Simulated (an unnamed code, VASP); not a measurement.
# Cross-check of WS2 (Tungstenite) between VASP and the unnamed code, part 3 of 3

Aim: how closely do two programs agree when they are given the same cell, functional and k mesh?

VASP 6.6.1 and the unnamed code.

So far: Set-up; the unnamed code: zone-centre phonons, LDA; VASP: zone-centre phonons, LDA.

## 3. VASP: zone-centre phonons, LDA (continued)

Level of this step: LDA, no spin polarisation; plane waves and PAW (W, S) (VASP).

Numbers of over 12 decimals in the logs are rounded to 6 here.

OUTCAR, selected parts (step 3):

```text
ion  position               nearest neighbor table
   1  0.999  0.999  0.999-   3 2.39   3 2.39   3 2.39   2 2.39   2 2.39   2 2.39
   2  0.582  0.582  0.582-   1 2.39   1 2.39   1 2.39
   3  0.750  0.750  0.750-   1 2.39   1 2.39   1 2.39

  LATTYP: Found a trigonal (rhomboedric) cell.
 ALAT       =     6.4273633094
 COS(alpha) =     0.8792940837

 Subroutine GETGRP returns: Found  6 space group operations
 (whereof  6 operations were pure point group operations)

The static configuration has the point symmetry C_3v.

 Found    189 irreducible k-points:

   k-points           NKPTS =    189   k-points in BZ     NKDIM =    189   number of bands    NBANDS=     15

   dimension x,y,z NGX =    48 NGY =   48 NGZ =   48
   dimension x,y,z NGXF=    96 NGYF=   96 NGZF=   96

   ENCUT  =  450.0 eV  33.07 Ry    5.75 a.u.  11.12 11.12 11.12*2*pi/ulx,y,z

   NELECT =      18.0000    total number of electrons

 k-points in reciprocal lattice and weights: Automatic mesh
   0.00000000  0.00000000  0.00000000       0.001
   0.08333333  0.00000000  0.00000000       0.003
   0.16666667  0.00000000  0.00000000       0.003
   0.25000000  0.00000000  0.00000000       0.003
   0.33333333  0.00000000  0.00000000       0.003
   0.41666667  0.00000000  0.00000000       0.003
   0.50000000  0.00000000  0.00000000       0.002
   0.08333333  0.08333333  0.00000000       0.003
   0.16666667  0.08333333  0.00000000       0.007
[...]
-0.41666667  0.50000000  0.41666667       0.003
   0.50000000  0.50000000  0.50000000       0.001

 average (electrostatic) potential at core
       1 -40.3054       2 -86.2261       3 -86.2207

  Total       -1.0429973     -1.0429973     -0.2888748      0.0000000     -0.0000000     -0.0000000
  in kB      -31.3923079    -31.3923079     -8.6946028      0.0000000     -0.0000000     -0.0000000
  external PRESSURE =     -23.8264062 kB  Pullay stress =       0.0000000 kB

  energy-cutoff  :      450.00
  volume of cell :       53.23
      direct lattice vectors                 reciprocal lattice vectors
     1.579000000  0.911636075  6.163333333     0.316656111  0.182821491  0.054083288
    -1.579000000  0.911636075  6.163333333    -0.316656111  0.182821491  0.054083288
     0.000000000 -1.823272150  6.163333333     0.000000000 -0.365642982  0.054083288

 POSITION                                       TOTAL-FORCE (eV/Angst)
 -----------------------------------------------------------------------------------
      0.00000      0.00000     18.47767         0.000000      0.000000      0.001182
      0.00000      0.00000     10.76280         0.000000      0.000000      0.000035
      0.00000      0.00000     13.86527         0.000000     -0.000000     -0.001217
 -----------------------------------------------------------------------------------
    total drift:                               -0.000000      0.000000      0.000012

 MACROSCOPIC STATIC DIELECTRIC TENSOR (including local field effects in DFT)
 ------------------------------------------------------
          13.886150     0.000000     0.000000
           0.000000    13.886150     0.000000
          -0.000000     0.000000     6.275330
 ------------------------------------------------------

 PIEZOELECTRIC TENSOR (including local field effects)  for field in x, y, z        (C/m^2)
          XX          YY          ZZ          XY          YZ          ZX
  --------------------------------------------------------------------------------
  x     0.00000     0.00000     0.00000    -0.36307     0.00000    -0.02052
  y    -0.36307     0.36307    -0.00000     0.00000    -0.02052     0.00000
  z     0.00681     0.00681    -0.06929    -0.00000    -0.00000     0.00000

 BORN EFFECTIVE CHARGES (including local field effects) (in |e|, cummulative output)
 ---------------------------------------------------------------------------------
 ion    1
    1    -0.68076     0.00000     0.00000
    2     0.00000    -0.68076    -0.00000
    3     0.00000    -0.00000    -0.55325
 ion    2
    1     0.33417     0.00000    -0.00000
    2     0.00000     0.33417     0.00000
    3     0.00000     0.00000     0.23755
 ion    3
    1     0.34659     0.00000     0.00000
    2     0.00000     0.34659     0.00000
    3     0.00000     0.00000     0.31570

 Eigenvectors and eigenvalues of the dynamical matrix
 ----------------------------------------------------

   1 f  =   13.041025 THz    81.939177 2PiTHz  435.001770 cm-1    53.933321 meV
             X         Y         Z           dx          dy          dz
      0.000000  0.000000 18.477665     0.000000   -0.000000   -0.507155
      0.000000  0.000000 10.762799    -0.000000    0.000000    0.555280
      0.000000  0.000000 13.865272    -0.000000    0.000000    0.659134

   2 f  =   12.691038 THz    79.740146 2PiTHz  423.327471 cm-1    52.485894 meV
             X         Y         Z           dx          dy          dz
      0.000000  0.000000 18.477665     0.000000   -0.000000   -0.037300
      0.000000  0.000000 10.762799    -0.000000    0.000000    0.749928
      0.000000  0.000000 13.865272    -0.000000   -0.000000   -0.660467

   3 f  =   10.682806 THz    67.122051 2PiTHz  356.340061 cm-1    44.180517 meV
             X         Y         Z           dx          dy          dz
      0.000000  0.000000 18.477665    -0.000000   -0.508517    0.000000
      0.000000  0.000000 10.762799     0.000001    0.608208   -0.000000
      0.000000  0.000000 13.865272     0.000001    0.609503   -0.000000

   4 f  =   10.682806 THz    67.122051 2PiTHz  356.340061 cm-1    44.180517 meV
             X         Y         Z           dx          dy          dz
      0.000000  0.000000 18.477665     0.508517   -0.000000    0.000000
      0.000000  0.000000 10.762799    -0.608208    0.000001   -0.000000
      0.000000  0.000000 13.865272    -0.609503    0.000001   -0.000000

   5 f  =    8.970544 THz    56.363591 2PiTHz  299.225144 cm-1    37.099173 meV
             X         Y         Z           dx          dy          dz
      0.000000  0.000000 18.477665     0.000000    0.000464   -0.000000
      0.000000  0.000000 10.762799    -0.000002   -0.707665    0.000000
      0.000000  0.000000 13.865272     0.000002    0.706548   -0.000000

   6 f  =    8.970544 THz    56.363591 2PiTHz  299.225144 cm-1    37.099173 meV
             X         Y         Z           dx          dy          dz
      0.000000  0.000000 18.477665     0.000464   -0.000000   -0.000000
      0.000000  0.000000 10.762799    -0.707665    0.000002    0.000000
      0.000000  0.000000 13.865272     0.706548   -0.000002    0.000000

   7 f/i=    0.000311 THz     0.001953 2PiTHz    0.010366 cm-1     0.001285 meV
             X         Y         Z           dx          dy          dz
      0.000000  0.000000 18.477665    -0.856753    0.085929    0.000000
      0.000000  0.000000 10.762799    -0.357780    0.035884    0.000000
      0.000000  0.000000 13.865272    -0.357783    0.035884    0.000000

   8 f/i=    0.000311 THz     0.001953 2PiTHz    0.010366 cm-1     0.001285 meV
             X         Y         Z           dx          dy          dz
      0.000000  0.000000 18.477665     0.085929    0.856753    0.000000
      0.000000  0.000000 10.762799     0.035884    0.357780    0.000000
      0.000000  0.000000 13.865272     0.035884    0.357783    0.000000

   9 f/i=    0.000701 THz     0.004403 2PiTHz    0.023374 cm-1     0.002898 meV
             X         Y         Z           dx          dy          dz
      0.000000  0.000000 18.477665    -0.000000    0.000000   -0.861047
      0.000000  0.000000 10.762799    -0.000000    0.000000   -0.359545
      0.000000  0.000000 13.865272    -0.000000    0.000000   -0.359618

 MACROSCOPIC STATIC DIELECTRIC TENSOR IONIC CONTRIBUTION
 ------------------------------------------------------
           0.070985     0.000000     0.000000
           0.000000     0.070985     0.000000
           0.000000     0.000000     0.031918
 ------------------------------------------------------

 ELASTIC MODULI CONTR FROM IONIC RELAXATION (kBar)
 Direction    XX          YY          ZZ          XY          YZ          ZX
 --------------------------------------------------------------------------------
 XX        -484.3545   -337.8514  -1087.0314      0.0000     10.9736     -0.0000
 YY        -337.8514   -484.3545  -1087.0314      0.0000    -10.9736      0.0000
 ZZ       -1087.0314  -1087.0314  -2874.3103      0.0000     -0.0000      0.0000
 XY           0.0000      0.0000      0.0000    -73.2515      0.0000      8.5704
 YZ          10.9736    -10.9736     -0.0000      0.0000  -1428.7303      0.0000
 ZX          -0.0000      0.0000      0.0000      8.5704      0.0000  -1385.6644
 --------------------------------------------------------------------------------

 PIEZOELECTRIC TENSOR IONIC CONTR  for field in x, y, z        (C/m^2)
          XX          YY          ZZ          XY          YZ          ZX
  --------------------------------------------------------------------------------
  x     0.00000     0.00000     0.00000    -0.06777     0.00000    -0.00639
  y    -0.06777     0.06777    -0.00000    -0.00000    -0.00438    -0.00000
  z    -0.01291    -0.01291    -0.03425    -0.00000    -0.00000     0.00000
```

This run has no spin polarisation, although W can carry a moment. The data set W keeps the semicore shell frozen, which is cheaper and a little less accurate.

## 4. Differences

Known differences besides the PAW data sets themselves: the two LDA forms differ slightly; the data sets hold 26 valence electrons in the unnamed code (default PAW (the set named soft_2) files) and 18 in VASP; the cutoff is 420 eV in the unnamed code and 450 eV in VASP; the unnamed code makes its cores anew for this functional, VASP keeps those of its LDA data sets. Total energies have different zeros and are not compared.

The two programs side by side:

| quantity | unnamed code | VASP | difference |
| --- | --- | --- | --- |
| ε∞ xx | 14.03 | 13.89 | +1.02 % |
| ε∞ yy | 14.03 | 13.89 | +1.02 % |
| ε∞ zz | 6.25 | 6.28 | -0.33 % |
| Born charge of W1 (mean of the diagonal) (e) | -0.63 | -0.64 | +0.01 |
| Born charge of S2 (mean of the diagonal) (e) | 0.30 | 0.30 | 0.00 |
| mode 4 to 5 (cm⁻¹) | 297.4 | 299.2 | -0.60 % |
| mode 6 to 7 (cm⁻¹) | 354.3 | 356.3 | -0.57 % |
| mode 8 (cm⁻¹) | 419.3 | 423.3 | -0.96 % |
| mode 9 (cm⁻¹) | 433.1 | 435.0 | -0.43 % |

## 5. Results

| Item | Value |
| --- | --- |
| difference in mode 8 (zone-centre phonons, LDA) | -0.96 % |
| difference in ε∞ xx (zone-centre phonons, LDA) | +1.0 % |

In words: The difference in mode 8 is -0.96 % (zone-centre phonons, LDA), within the 3 % picked in this series as the mark of a large difference. Among the rows given in per cent, the largest difference of the zone-centre phonons, LDA pair is in ε∞ xx, +1.0 %; the dielectric tensor converges slowly with the mesh, which the unnamed code refines and VASP takes as typed. 1 further run on this material is not shown. Differences of this kind measure data sets and numerical settings, not the functional's error against experiment.

Wall times of the underlying runs (LDA, WS2, 3 atoms, k-mesh 12×12×12), on shared hosts:

| program | run | cutoff | hardware | wall time |
| --- | --- | --- | --- | --- |
| VASP | DFPT phonons and dielectric response | 450 eV | 4 MPI ranks of Intel Xeon 6975P-C (Granite Rapids) | not given |
| unnamed code | DFPT phonons | 420 eV | 4 threads of Arm Neoverse V1 | 3.8 min |

[Lines on the potential files, build, host, timing and source positions are cut from VASP's logs without a mark.]

[Logs are printed without paths, hosts, clocks, repeated set-up lines and the standing remarks that a program may print on its own settings, such as how far it seeks lower states.]

[Hosts, paths, dates, database ids (printed as entryN), source tags and the programs' standing remarks are cut or masked in the printed files.]
